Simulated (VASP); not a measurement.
# NiAgO2 (P6_3/mmc) in VASP: single point with r2SCAN

Aim: the single point of NiAgO2 with r2SCAN.

Everything below comes from runs of VASP 6.6.1. Logs are shortened: lines on timing, memory, paths and dates and some standing lists are left out, and cuts for length are marked.

## 1. The cell of the first run

The structure is hexagonal, space group P6_3/mmc (No. 194). The conventional cell has a = 2.924 Å, b = 2.924 Å, c = 12.224 Å, α = 90.00°, β = 90.00°, γ = 120.00°. Ni (site symmetry -3m) has 6 O at 1.95 Å within 2.6 Å. Ag (site symmetry -6m2) has 2 O at 2.08 Å within 2.8 Å. O (site symmetry 3m) has 3 Ni at 1.95 Å and 1 Ag at 2.08 Å and 3 O at 2.58 Å within 2.6 Å.

## 2. Single point, r2SCAN, collinear spin, ferromagnetic start

POSCAR reads:

```
NiAgO2
1.0
    2.9239966243      0.0000000000      0.0000000000
   -1.4619983121      2.5322553572      0.0000000000
    0.0000000000      0.0000000000     12.2241487693
Ni Ag O
2 2 4
Direct
    0.0000000000      0.0000000000      0.5000000000
    0.0000000000      0.0000000000      0.0000000000
    0.6666666667      0.3333333333      0.7500000000
    0.3333333333      0.6666666667      0.2500000000
    0.3333333333      0.6666666667      0.4202646543
    0.6666666667      0.3333333333      0.9202646543
    0.6666666667      0.3333333333      0.5797353457
    0.3333333333      0.6666666667      0.0797353457
```

INCAR.step1 reads:

```
SYSTEM = NiAgO2
  PREC = Accurate
  ENCUT = 520
  ISMEAR = 0
  SIGMA = 0.1
  LREAL = .FALSE.
  LASPH = .TRUE.
  NELM = 150
  ISPIN = 2
  MAGMOM = 1.08 1.08 0 0 0 0 0 0
  LMAXMIX = 4
  NBANDS = 47
  GGA = PE
  ALGO = Normal
  EDIFF = 1E-4
  LWAVE = .TRUE.
  LCHARG = .FALSE.
  KPAR = 4
```

INCAR.step2 reads:

```
SYSTEM = NiAgO2
  PREC = Accurate
  ENCUT = 520
  EDIFF = 1E-7
  ISMEAR = 0
  SIGMA = 0.1
  LREAL = .FALSE.
  LASPH = .TRUE.
  NELM = 150
  ALGO = Normal
  ISIF = 2
  LWAVE = .FALSE.
  LCHARG = .FALSE.
  ISPIN = 2
  MAGMOM = 1.08 1.08 0 0 0 0 0 0
  LORBIT = 11
  LMAXMIX = 4
  METAGGA = R2SCAN
  LMIXTAU = .TRUE.
  NBANDS = 47
  ISTART = 1
  KPAR = 4
```

KPOINTS reads:

```
regular mesh
0
G
  12 12 4
  0 0 0
```

Potentials or basis: VASP PAW PBE potentials, release 64 (Ni, Ag, O).

The run is started by

```console
$ cat potpaw_PBE.64/Ni/POTCAR potpaw_PBE.64/Ag/POTCAR potpaw_PBE.64/O/POTCAR > POTCAR
$ cp INCAR.step1 INCAR
$ mpirun -np 4 vasp_std > vasp.out
$ cp INCAR.step2 INCAR
$ mpirun -np 4 vasp_std > vasp.out
```

OUTCAR:

```text
SYSTEM = NiAgO2
   PREC = Accurate
   ENCUT = 520
   EDIFF = 1E-7
   ISMEAR = 0
   LREAL = .FALSE.
   LASPH = .TRUE.
   NELM = 150
   ISIF = 2
   ISPIN = 2
   LORBIT = 11
   METAGGA = R2SCAN
   ISTART = 1

 ion  position               nearest neighbor table
   1  0.000  0.000  0.500-   5 1.95   7 1.95   5 1.95   7 1.95   7 1.95   5 1.95
   2  0.000  0.000  0.000-   6 1.95   8 1.95   8 1.95   6 1.95   6 1.95   8 1.95
   3  0.667  0.333  0.750-   6 2.08   7 2.08
   4  0.333  0.667  0.250-   5 2.08   8 2.08
   5  0.333  0.667  0.420-   1 1.95   1 1.95   1 1.95   4 2.08
   6  0.667  0.333  0.920-   2 1.95   2 1.95   2 1.95   3 2.08
   7  0.667  0.333  0.580-   1 1.95   1 1.95   1 1.95   3 2.08
   8  0.333  0.667  0.080-   2 1.95   2 1.95   2 1.95   4 2.08

  LATTYP: Found a hexagonal cell.
 ALAT       =     2.9239966243
 C/A-ratio  =     4.1806302606

  Lattice vectors:

 A1 = (   2.9239966243,   0.0000000000,   0.0000000000)
 A2 = (  -1.4619983121,   2.5322553572,   0.0000000000)
 A3 = (   0.0000000000,   0.0000000000,  12.2241487693)

Analysis of symmetry for initial positions (statically):
=====================================================================
 Subroutine PRICEL returns:
 Original cell was already a primitive cell.

 Routine SETGRP: Setting up the symmetry group for a
 hexagonal supercell.

 Subroutine GETGRP returns: Found 24 space group operations
 (whereof 12 operations were pure point group operations)
 out of a pool of 24 trial point group operations.

The static configuration has the point symmetry D_3d.
 The point group associated with its full space group is D_6h.

Analysis of symmetry for dynamics (positions and initial velocities):
=====================================================================
 Subroutine PRICEL returns:
 Original cell was already a primitive cell.

 Routine SETGRP: Setting up the symmetry group for a
 hexagonal supercell.

 Subroutine GETGRP returns: Found 24 space group operations
 (whereof 12 operations were pure point group operations)
 out of a pool of 24 trial point group operations.

The dynamic configuration has the point symmetry D_3d.
 The point group associated with its full space group is D_6h.

Analysis of structural, dynamic, and magnetic symmetry:
=====================================================================
 Subroutine PRICEL returns:
 Original cell was already a primitive cell.

 Routine SETGRP: Setting up the symmetry group for a
 hexagonal supercell.

 Subroutine GETGRP returns: Found 24 space group operations
 (whereof 12 operations were pure point group operations)
 out of a pool of 24 trial point group operations.

The overall configuration has the point symmetry D_3d.
 The point group associated with its full space group is D_6h.

 Subroutine INISYM returns: Found 24 space group operations
 (whereof 12 operations are pure point group operations),
 and found     1 'primitive' translations

----------------------------------------------------------------------------------------

                                     Primitive cell

  volume of cell :      90.5113

  direct lattice vectors                    reciprocal lattice vectors
     2.923996624  0.000000000  0.000000000     0.341997659  0.197452440  0.000000000
    -1.461998312  2.532255357  0.000000000     0.000000000  0.394904881  0.000000000
     0.000000000  0.000000000 12.224148769     0.000000000  0.000000000  0.081805287

  length of vectors
     2.923996624  2.923996624 12.224148769     0.394904881  0.394904881  0.081805287

  position of ions in fractional coordinates (direct lattice)
     0.000000000  0.000000000  0.500000000
     0.000000000  0.000000000  0.000000000
     0.666666667  0.333333333  0.750000000
     0.333333333  0.666666667  0.250000000
     0.333333333  0.666666667  0.420264654
     0.666666667  0.333333333  0.920264654
     0.666666667  0.333333333  0.579735346
     0.333333333  0.666666667  0.079735346

  ion indices of the primitive-cell ions
   primitive index   ion index
                 1           1
                 2           2
[... 62 lines left out ...]
   total plane-waves  NPLWV =  55296
   dimension x,y,z NGX =    24 NGY =   24 NGZ =   96
   dimension x,y,z NGXF=    48 NGYF=   48 NGZF=  192
   ions per type =               2   2   4
   NGX,Y,Z   is equivalent  to a cutoff of  13.65, 13.65, 13.06 a.u.
   NGXF,Y,Z  is equivalent  to a cutoff of  27.29, 27.29, 26.11 a.u.
 SYSTEM =  NiAgO2
   PREC   = accura    normal or accurate (medium, high low for compatibility)
   ISTART =      1    job   : 0-new  1-cont  2-samecut
   ICHARG =      0    charge: 1-file 2-atom 10-const
   ISPIN  =      2    spin polarized calculation?
   LNONCOLLINEAR =      F non collinear calculations
   LSORBIT =      F    spin-orbit coupling
   LASPH  =      T    aspherical Exc in radial PAW
   ENCUT  =  520.0 eV  38.22 Ry    6.18 a.u.   5.44  5.44 22.73*2*pi/ulx,y,z
   NELM   =    150;   NELMIN=  2; NELMDL=  0     # of ELM steps
   EDIFF  = 0.1E-06   stopping-criterion for ELM
   LREAL  =      F    real-space projection
   EDIFFG = 0.1E-05   stopping-criterion for IOM
   NSW    =      0    number of steps for IOM
   IBRION =     -1    ionic relax: 0-MD 1-quasi-New 2-CG
   NFREE  =      0    steps in history (QN), initial steepest desc. (CG)
   ISIF   =      2    stress and relaxation
   ISYM   =      2    0-nonsym 1-usesym 2-fastsym
   POTIM  = 0.5000    time-step for ionic-motion
   TEBEG  =    0.0;   TEEND  =   0.0 temperature during run
   PSTRESS=    0.0 pullay stress
   NELECT =      66.0000    total number of electrons
   NUPDOWN=      -1.0000    fix difference up-down
   EMIN   =  10.00;   EMAX   =-10.00  energy-range for DOS
   EFERMI =   0.00;   METHOD = LEGACY
   ISMEAR =     0;   SIGMA  =   0.10  broadening in eV -4-tet -1-fermi 0-gaus
   EFERMI_NEDOS =   21; number of points for ismear=-14 and -15
   IALGO  =     38    algorithm
   IMIX   =      4    mixing-type and parameters
     AMIX     =   0.40;   BMIX     =  1.00
     AMIX_MAG =   1.60;   BMIX_MAG =  1.00
  volume/ion in A,a.u.               =      11.31        76.35
  Fermi-wavevector in a.u.,A,eV,Ry     =   1.473517  2.784543 29.541681  2.171252
  Thomas-Fermi vector in A             =   2.588400
   LORBIT       =     11    0 simple, 1 ext, 2 COOP (PROOUT), +10 PAW based schemes
   METAGGA = R2SCAN    functional components
   LHFCALC =     F    Hartree Fock is set to
   AEXX    =    0.0000 exact exchange contribution
   IVDW    =     0    specifies the selected vdW correction
   LEPSILON=     F    determine dielectric tensor
   LRPA    =     F    only Hartree local field effects (RPA)
 spin polarized calculation
 Gauss-broadening in eV      SIGMA  =   0.10
  energy-cutoff  :      520.00
  volume of cell :       90.51
 maximum number of plane-waves:      2506
 NGX is ok and might be reduce to    24
   NGX = 11   NGY = 11   NGZ = 45

 number of electron      65.9999997 magnetization       1.9999288

 Free energy of the ion-electron system (eV)
  ---------------------------------------------------
  ext. energy  EPLUGINS =         0.00000000
  ---------------------------------------------------
  free energy    TOTEN  =       -96.98629557 eV

  energy without entropy =      -96.97154530  energy(sigma->0) =      -96.97892044

 E-fermi :   6.1557     XC(G=0): -12.5568

 val. band max:        6.1464467993   @ k =   0.4167   0.0833   0.5000
 cond. band min:       6.1612787396   @ k =   0.4167   0.1667   0.0000
 fundamental gap:      0.0148319403
 Fermi energy:         6.1557004226

 spin component 1

 k-point     1 :       0.0000    0.0000    0.0000
  band No.  band energies     occupation
      1     -14.8658      1.00000
      2     -14.7615      1.00000
      3     -13.3742      1.00000
      4     -13.2091      1.00000
      5      -1.8196      1.00000
      6      -0.6957      1.00000
[... 1141 lines left out ...]
     44      18.3945      0.00000
     45      19.1777      0.00000

 [... further k-points ...]

 spin component 2

 k-point     1 :       0.0000    0.0000    0.0000
  band No.  band energies     occupation
      1     -14.8510      1.00000
      2     -14.7463      1.00000
      3     -13.3623      1.00000
      4     -13.1971      1.00000
      5      -1.7345      1.00000
      6      -0.5757      1.00000
[... 1141 lines left out ...]
     44      18.5345      0.00000
     45      19.3112      0.00000

 [... further k-points ...]

 [bands above 45 left out]

------------------------ aborting loop because EDIFF is reached ----------------------------------------

  FORCE on cell =-STRESS in cart. coord.  units (eV):
  Direction    XX          YY          ZZ          XY          YZ          ZX
  --------------------------------------------------------------------------------------
  -------------------------------------------------------------------------------------
  Total        0.1694238      0.1694238     -0.1165088      0.0000000      0.0000000     -0.0000000
  in kB        2.9990391      2.9990391     -2.0623693      0.0000000      0.0000000     -0.0000000
  external PRESSURE =       1.3119030 kB  Pullay stress =       0.0000000 kB

 VOLUME and BASIS-vectors are now :
 -----------------------------------------------------------------------------
  energy-cutoff  :      520.00
  volume of cell :       90.51
      direct lattice vectors                 reciprocal lattice vectors
     2.923996624  0.000000000  0.000000000     0.341997659  0.197452440  0.000000000
    -1.461998312  2.532255357  0.000000000     0.000000000  0.394904881  0.000000000
     0.000000000  0.000000000 12.224148769     0.000000000  0.000000000  0.081805287

 POSITION                                       TOTAL-FORCE (eV/Angst)
 -----------------------------------------------------------------------------------
      0.00000      0.00000      6.11207         0.000000     -0.000000      0.000000
      0.00000      0.00000      0.00000         0.000000     -0.000000      0.000000
      1.46200      0.84409      9.16811        -0.000000      0.000000     -0.000000
     -0.00000      1.68817      3.05604         0.000000     -0.000000     -0.000000
     -0.00000      1.68817      5.13738         0.000000     -0.000000     -0.073793
      1.46200      0.84409     11.24945        -0.000000      0.000000     -0.073793
      1.46200      0.84409      7.08677        -0.000000      0.000000      0.073793
     -0.00000      1.68817      0.97470         0.000000     -0.000000      0.073793
 -----------------------------------------------------------------------------------
    total drift:                               -0.000000      0.000000      0.000000

  FREE ENERGIE OF THE ION-ELECTRON SYSTEM (eV)
  ---------------------------------------------------
  free  energy   TOTEN  =       -96.9862955716 eV

  energy  without entropy=      -96.9715453003  energy(sigma->0) =      -96.97892044

 total charge

# of ion       s       p       d       tot
------------------------------------------
    1        0.428   0.625   8.169   9.222
    2        0.428   0.625   8.169   9.222
    3        0.425   0.283   9.168   9.877
    4        0.425   0.283   9.168   9.877
    5        1.576   3.419   0.000   4.995
    6        1.576   3.419   0.000   4.995
    7        1.576   3.419   0.000   4.995
    8        1.576   3.419   0.000   4.995
--------------------------------------------------
tot          8.012  15.494  34.673  58.179

 magnetization (x)

# of ion       s       p       d       tot
------------------------------------------
    1        0.005   0.007   0.975   0.987
    2        0.005   0.007   0.975   0.987
    3        0.004   0.012  -0.036  -0.020
    4        0.004   0.012  -0.036  -0.020
    5        0.014  -0.015   0.000  -0.001
    6        0.014  -0.015   0.000  -0.001
    7        0.014  -0.015   0.000  -0.001
    8        0.014  -0.015   0.000  -0.001
--------------------------------------------------
tot          0.072  -0.019   1.878   1.931
```

It took 5.7 min on 4 MPI ranks of Intel Xeon Platinum 8488C (Sapphire Rapids), shared host; peak memory 0.55 GiB.

Results:

```
Free energy                                           : -96.9863 eV
Pressure                                              : 0.1 GPa
Largest force                                         : 0.074 eV/Å
Band gap on the k mesh                                : zero (filled and empty bands overlap)
Net moment                                            : 2.00 μB per cell
Site moments                                          : Ni +0.99; Ag -0.02; O -0.00 μB
Valence electrons inside the program's atomic spheres : Ni 9.22; Ag 9.88; O 5.00
```

Forces on the atoms (eV/Å):
```
Ni   0.000  0.000  0.000
Ni   0.000  0.000  0.000
Ag   0.000  0.000  0.000
Ag   0.000  0.000  0.000
O    0.000  0.000 -0.074
O    0.000  0.000 -0.074
O    0.000  0.000  0.074
O    0.000  0.000  0.074
```

Caveat: the PAW data sets were made with another functional, which shifts forces and pressure a little; semilocal functionals often make such compounds metallic where correlation or magnetic order opens a gap, which also shifts bond lengths.
